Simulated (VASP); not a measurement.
# A VASP study of MgH2 (PBEsol + D3(BJ)): structure first, properties next, part 2 of 5

What structure does MgH2 take at this level, and what are its properties? The start is a cell from a database of measured crystal structures.

VASP 6.6.1; PBEsol with D3(BJ); plane waves and PAW (Mg, H).

So far, gap on the k-mesh (eV): step 2 (full relaxation (PBEsol + D3(BJ))) 3.79. The relaxed cell has a = 4.400, c = 2.976 Å (conventional setting).

## (3) Second relaxation

A relaxation keeps the plane waves of the cell it began with, so it is repeated from the new cell, on a basis made for it. The mesh changes with the cell too.

File INCAR:

```
SYSTEM = MgH2
PREC = Accurate
ENCUT = 400
EDIFF = 1E-06
NELM = 100
ISMEAR = 0
SIGMA = 0.05
LREAL = .FALSE.
ALGO = Normal
GGA = PS
IVDW = 12
NBANDS = 10
LORBIT = 11
LWAVE = .FALSE.
LCHARG = .FALSE.
KPAR = 4
IBRION = 2
NSW = 60
ISIF = 3
EDIFFG = -0.01
```

File POSCAR:

```
MgH2
1.0
    4.4002667673      0.0000000000      0.0000000000
    0.0000000000      4.4002667673      0.0000000000
    0.0000000000      0.0000000000      2.9760362952
Mg H
2 4
Direct
    0.0000000000      0.0000000000      0.0000000000
    0.5000000000      0.5000000000      0.5000000000
    0.3042866057      0.3042866057      0.0000000000
    0.1957133943      0.8042866057      0.5000000000
    0.6957133943      0.6957133943      0.0000000000
    0.8042866057      0.1957133943      0.5000000000
```

File KPOINTS:

```
Automatic mesh
0
Gamma
5 5 7
0 0 0
```

Potentials, in the order of the species: Mg and H (PBE family, release 64).

The run is started by

```console
> mpirun -np 4 vasp_std
```

Log:

```text
[banner, memory and clock lines left out]
running    4 mpi-ranks, on    1 nodes
 distrk:  each k-point on    1 cores,    4 groups
 distr:  one band on    1 cores,    1 groups

 POSCAR found type information on POSCAR MgH
 POSCAR found :  2 types and       6 ions
 [... a notice as in an earlier step ...]

 LDA part: xc-table for (Slater+PW92), standard interpolation
 POSCAR, INCAR and KPOINTS ok, starting setup
 FFT: planning ... GRIDC
 FFT: planning ... GRID_SOFT
 FFT: planning ... GRID
 WAVECAR not read
 entering main loop
       N       E                     dE             d eps       ncg     rms          rms(c)
DAV:   1    -0.354788059972E+01   -0.35479E+01   -0.27514E+03   480   0.490E+02
DAV:   2    -0.182909896507E+02   -0.14743E+02   -0.13620E+02   596   0.723E+01
DAV:   3    -0.188675546336E+02   -0.57656E+00   -0.57593E+00   600   0.154E+01
DAV:   4    -0.188693209055E+02   -0.17663E-02   -0.17662E-02   610   0.938E-01
DAV:   5    -0.188693345815E+02   -0.13676E-04   -0.13676E-04   580   0.788E-02    0.619E+00
DAV:   6    -0.180162389895E+02    0.85310E+00   -0.58828E-01   514   0.379E+00    0.321E+00
DAV:   7    -0.177071142251E+02    0.30912E+00   -0.79559E-01   528   0.474E+00    0.462E-01
DAV:   8    -0.177115657068E+02   -0.44515E-02   -0.14159E-02   514   0.779E-01    0.917E-02
DAV:   9    -0.177113439651E+02    0.22174E-03   -0.53641E-04   612   0.129E-01    0.158E-02
DAV:  10    -0.177113513592E+02   -0.73941E-05   -0.23542E-05   542   0.337E-02    0.112E-02
DAV:  11    -0.177113496065E+02    0.17527E-05   -0.61642E-06   518   0.111E-02    0.146E-03
DAV:  12    -0.177113495456E+02    0.60887E-07   -0.15224E-07   270   0.263E-03
   1 F= -.18407204E+02 E0= -.18407204E+02  d E =-.184072E+02
 curvature:   0.00 expect dE= 0.000E+00 dE for cont linesearch  0.000E+00
 trial: gam= 0.00000 g(F)=  0.145E-04 g(S)=  0.488E-04 ort = 0.000E+00 (trialstep = 0.100E+01)
 search vector abs. value=  0.633E-04
 reached required accuracy - stopping structural energy minimisation
```

Wall time 3.4 s (4 MPI ranks of Intel Xeon Platinum 8259CL at 2.50GHz (Skylake/Cascade Lake), shared host); peak memory 0.6 GiB.

Parts of OUTCAR (step 3):

```text
  LATTYP: Found a simple tetragonal cell.
 ALAT       =     4.4002667673
 C/A-ratio  =     0.6763308801

 Found     24 irreducible k-points:

   ENCUT  =  400.0 eV  29.40 Ry    5.42 a.u.   7.18  7.18  4.85*2*pi/ulx,y,z

   NELECT =       8.0000    total number of electrons

 E-fermi :  -0.0214

 k-point     1 :       0.0000    0.0000    0.0000
  band No.  band energies     occupation
      1      -7.1495      2.00000
      2      -1.8022      2.00000
      3      -1.8022      2.00000
      4      -0.6863      2.00000
      5       4.1101      0.00000
      6       4.8999      0.00000
      7       9.1086      0.00000
      8       9.1086      0.00000
      9      10.7818      0.00000
    ...

 k-point     2 :       0.2000    0.0000    0.0000
  band No.  band energies     occupation
      1      -6.8682      2.00000
      2      -3.0405      2.00000
      3      -1.6132      2.00000
      4      -0.2843      2.00000
      5       4.3776      0.00000
      6       5.5710      0.00000
      7       7.4113      0.00000
      8       9.7527      0.00000
      9      11.2021      0.00000
    ...

 Edisp (eV)   -0.69585

  Total      -0.05502    -0.05502    -0.00338     0.00000     0.00000     0.00000
  in kB      -1.52993    -1.52993    -0.09392     0.00000     0.00000     0.00000
  external pressure =       -1.05 kB  Pullay stress =        0.00 kB

  energy-cutoff  :      400.00
  volume of cell :       57.62
      direct lattice vectors                 reciprocal lattice vectors
     4.400266767  0.000000000  0.000000000     0.227258949  0.000000000  0.000000000
     0.000000000  4.400266767  0.000000000     0.000000000  0.227258949  0.000000000
     0.000000000  0.000000000  2.976036295     0.000000000  0.000000000  0.336017407

 POSITION                                       TOTAL-FORCE (eV/Angst)
 -----------------------------------------------------------------------------------
      0.00000      0.00000      0.00000         0.000000      0.000000      0.000000
      2.20013      2.20013      1.48802         0.000000      0.000000      0.000000
      1.33894      1.33894      0.00000         0.006139      0.006139      0.000000
      0.86119      3.53908      1.48802        -0.006139      0.006139      0.000000
      3.06132      3.06132      0.00000        -0.006139     -0.006139     -0.000000
      3.53908      0.86119      1.48802         0.006139     -0.006139     -0.000000
 -----------------------------------------------------------------------------------
    total drift:                               -0.000000     -0.000000      0.000000

  FREE ENERGIE OF THE ION-ELECTRON SYSTEM (eV)
  ---------------------------------------------------
  free  energy   TOTEN  =       -18.4072042726 eV

  energy  without entropy=      -18.4072042726  energy(sigma->0) =      -18.40720427

 total charge
# of ion       s       p       d       tot
------------------------------------------
    1        0.158   0.164   0.044   0.366
    2        0.158   0.164   0.044   0.366
    3        0.570   0.002   0.000   0.572
    4        0.570   0.002   0.000   0.572
    5        0.570   0.002   0.000   0.572
    6        0.570   0.002   0.000   0.572
--------------------------------------------------
tot          2.595   0.337   0.089   3.021

[... 5 parts as in an earlier step ...]

[... 7 further parts left out ...]
```

Little changed from the start: no atom moved by 0.005 Å and no cell edge by 0.1 %.

This step gave:

* free energy (TOTEN): -18.41 eV
* Fermi energy: -0.0214 eV
* pressure: -0.1051 GPa
* valence top at k: 0.2, 0, 0
* conduction bottom at k: 0.4, 0.4, 0.4286
* least direct gap at k: 0.2, 0, 0
* SCF cycles over all ionic steps: 12
* gap on the k-mesh: 3.728 eV
* least direct gap on the k-mesh: 4.662 eV

It ends with a largest force of 0.009 eV/Å and a pressure of -0.11 GPa. The volume moved by under 0.01 %: the run met its threshold at the first step.

## (4) Single point with fields (PBEsol + D3(BJ))

The relaxed cell gets a fresh self-consistent run, on a basis set for its own volume, to fix the density and to check the remaining stress.

INCAR, as its differences from that of step 3:

```diff
@@ -14,7 +14,5 @@
 LWAVE = .FALSE.
-LCHARG = .FALSE.
-KPAR = 4
-IBRION = 2
-NSW = 60
-ISIF = 3
-EDIFFG = -0.01
+LCHARG = .TRUE.
+ISIF = 2
+LELF = .TRUE.
+LVHAR = .TRUE.
```

POSCAR is that of step 3.

KPOINTS is that of step 3.

The run is started by

```console
> mpirun -np 4 vasp_std
```

Log:

```text
[banner, memory and clock lines left out]
running    4 mpi-ranks, on    1 nodes
 distrk:  each k-point on    4 cores,    1 groups
 distr:  one band on    1 cores,    4 groups

 POSCAR found type information on POSCAR MgH
 POSCAR found :  2 types and       6 ions
 [... a notice as in an earlier step ...]

 LDA part: xc-table for (Slater+PW92), standard interpolation
|                                                                             |
|           W    W    AA    RRRRR   N    N  II  N    N   GGGG   !!!           |
|           W    W   A  A   R    R  NN   N  II  NN   N  G    G  !!!           |
|           W    W  A    A  R    R  N N  N  II  N N  N  G       !!!           |
|           W WW W  AAAAAA  RRRRR   N  N N  II  N  N N  G  GGG   !            |
|           WW  WW  A    A  R   R   N   NN  II  N   NN  G    G                |
|           W    W  A    A  R    R  N    N  II  N    N   GGGG   !!!           |
|                                                                             |
|     The number of bands has been changed from the values supplied in        |
|     The orbitals not found in the WAVECAR file will be initialized with     |
|     random numbers, which is usually adequate. For correlated               |
|     calculations, however, you should redo the groundstate calculation.     |
|     I found NBANDS = 10. Now, NBANDS = 12.                                  |
|                                                                             |

 POSCAR, INCAR and KPOINTS ok, starting setup
 FFT: planning ... GRIDC
 FFT: planning ... GRID_SOFT
 FFT: planning ... GRID
 WAVECAR not read
 entering main loop
       N       E                     dE             d eps       ncg     rms          rms(c)
DAV:   1    -0.189682611595E+01   -0.18968E+01   -0.26919E+03   576   0.413E+02
DAV:   2    -0.180210358566E+02   -0.16124E+02   -0.15132E+02   732   0.689E+01
DAV:   3    -0.188659570539E+02   -0.84492E+00   -0.84326E+00   716   0.149E+01
DAV:   4    -0.188693034224E+02   -0.33464E-02   -0.33462E-02   648   0.109E+00
DAV:   5    -0.188693343385E+02   -0.30916E-04   -0.30916E-04   724   0.110E-01    0.619E+00
DAV:   6    -0.180160837912E+02    0.85325E+00   -0.54674E-01   636   0.316E+00    0.321E+00
DAV:   7    -0.177070531542E+02    0.30903E+00   -0.75469E-01   648   0.399E+00    0.465E-01
DAV:   8    -0.177116525615E+02   -0.45994E-02   -0.15030E-02   624   0.688E-01    0.108E-01
DAV:   9    -0.177113428618E+02    0.30970E-03   -0.61491E-04   720   0.115E-01    0.162E-02
DAV:  10    -0.177113523106E+02   -0.94488E-05   -0.36865E-05   624   0.351E-02    0.133E-02
DAV:  11    -0.177113495930E+02    0.27176E-05   -0.80592E-06   656   0.111E-02    0.145E-03
DAV:  12    -0.177113495473E+02    0.45651E-07   -0.21087E-07   352   0.274E-03
   1 F= -.18407204E+02 E0= -.18407204E+02  d E =-.136658E-14
```

Wall time 4.2 s (4 MPI ranks); peak memory 0.48 GiB.

OUTCAR, selected parts (step 4):

```text
 Found     24 irreducible k-points:

   k-points           NKPTS =     24   k-points in BZ     NKDIM =     24   number of bands    NBANDS=     12

   NELECT =       8.0000    total number of electrons

 E-fermi :  -0.0250

 k-point     1 :       0.0000    0.0000    0.0000
  band No.  band energies     occupation
      1      -7.1495      2.00000
      2      -1.8022      2.00000
      3      -1.8022      2.00000
      4      -0.6864      2.00000
      5       4.1101      0.00000
      6       4.8999      0.00000
      7       9.1086      0.00000
      8       9.1086      0.00000
      9      10.7818      0.00000
    ...

 k-point     3 :       0.4000    0.0000    0.0000
  band No.  band energies     occupation
      1      -6.0373      2.00000
      2      -4.7089      2.00000
      3      -1.1021      2.00000
      4      -0.4923      2.00000
      5       4.5686      0.00000
      6       5.6339      0.00000
      7       8.3043      0.00000
      8      11.0053      0.00000
      9      11.5407      0.00000
    ...

 Edisp (eV)   -0.69585

  Total      -0.05497    -0.05497    -0.00333     0.00000     0.00000     0.00000
  in kB      -1.52828    -1.52828    -0.09257     0.00000     0.00000     0.00000
  external pressure =       -1.05 kB  Pullay stress =        0.00 kB

 POSITION                                       TOTAL-FORCE (eV/Angst)
 -----------------------------------------------------------------------------------
      0.00000      0.00000      0.00000         0.000000      0.000000      0.000000
      2.20013      2.20013      1.48802         0.000000      0.000000      0.000000
      1.33894      1.33894      0.00000         0.006139      0.006139     -0.000000
      0.86119      3.53908      1.48802        -0.006139      0.006139     -0.000000
      3.06132      3.06132      0.00000        -0.006139     -0.006139      0.000000
      3.53908      0.86119      1.48802         0.006139     -0.006139      0.000000
 -----------------------------------------------------------------------------------
    total drift:                               -0.000000     -0.000000      0.000000

  FREE ENERGIE OF THE ION-ELECTRON SYSTEM (eV)
  ---------------------------------------------------
  free  energy   TOTEN  =       -18.4072042744 eV

  energy  without entropy=      -18.4072042744  energy(sigma->0) =      -18.40720427

[... 10 parts as in an earlier step ...]

[... 4 further parts left out ...]
```

Numbers from this step:

```
SCF cycles   : 12
bands        : 12
Fermi energy : -0.025 eV
pressure     : -0.1050 GPa
```

Valence electrons inside each PAW sphere by angular momentum. Sphere charges, by row:

```
atom  s (e)  p (e)  d (e)  tot (e)
 Mg1  0.158  0.164  0.044    0.366
 Mg2  0.158  0.164  0.044    0.366
  H3   0.57  0.002      0    0.572
  H4   0.57  0.002      0    0.572
  H5   0.57  0.002      0    0.572
  H6   0.57  0.002      0    0.572
```

Valence density in the ab plane at fractional z = 0.000, with atoms of Mg and H within 0.2 Å of it. It is the smooth field of the valence electrons, not physical close to the nuclei.

Ten steps, logarithmic in the rise over the least value, from '_' (0.0 e/Å³) to '@' (1.5 e/Å³), each cell a mean:
```
____..::....__..::--==--::__
....::::......--==++++++==::
::::::::::..::==**####**++--
::::::::::::--++##@@@@##++==
......::::::==++##@@@@##++--
......::----==++**####**==::
__..--====++====++++++==--..
..::==******++======--::..__
::==++%%@@%%**++--::::......
::==**%%@@@@**==--::::::....
::==**%%%%%%**==::::::::::::
..--++****++==--....::::::..
__::--======::......::::..__
____..::::::..__....::::..__
```
Columns run along a (4.4 Å), rows up along b (4.4 Å). Atoms in or near the plane, at fractional coordinates: Mg at (0.00, 0.00), H at (0.30, 0.30), H at (0.70, 0.70).

Electrostatic potential energy in the ab plane at fractional z = 0.000, with atoms of Mg and H within 0.2 Å of it. With pseudopotentials it is smooth inside the atoms' cores, unlike the true potential.

Ten even steps from '0' (-21 eV) to '9' (5 eV), each cell a mean:
```
00268999998510
12578999998631
45789999876765
88899999711688
99999998721799
99999988877899
99999888889999
99998888899999
99963588999999
88840389999988
67764699999876
23678999998752
00378999998520
00268999998410
```
Columns run along a (4.4 Å; values clipped at the 3rd and 97th percentile), rows up along b (4.4 Å). Atoms in or near the plane, at fractional coordinates: Mg at (0.00, 0.00), H at (0.30, 0.30), H at (0.70, 0.70).

ELF in the ab plane at fractional z = 0.000, with atoms of Mg and H within 0.2 Å of it. It is the smooth field of the valence electrons, not physical close to the nuclei.

Ten even steps from '0' (0.01 × 1e-1) to '9' (10.00 × 1e-1), each cell a mean:
```
00000000244320
00000003799872
00010027999983
00000038999994
00000138999994
00011126999972
01366533688730
03799973233200
16999995110000
17999996100000
16999996100100
05999973000000
01567631000000
00011100000000
```
Columns run along a (4.4 Å), rows up along b (4.4 Å). Atoms in or near the plane, at fractional coordinates: Mg at (0.00, 0.00), H at (0.30, 0.30), H at (0.70, 0.70).

In this run the pressure is -0.10 GPa, small enough to go on.

[end of part 2 of 5]

[Lines on the potential files, build, host, timing and source positions are cut from VASP's logs without a mark.]

[Logs are printed without paths, hosts, clocks, repeated set-up lines and the standing remarks that a program may print on its own settings, such as how far it seeks lower states.]

[Hosts, paths, dates, database ids (printed as entryN), source tags and the programs' standing remarks are cut or masked in the printed files.]

[A measured line is paired with the nearest computed mode of its activity, which favours agreement.]

[In band tables of VASP the shares of atoms and orbitals are scaled to a sum of 1 inside the atoms' spheres.]
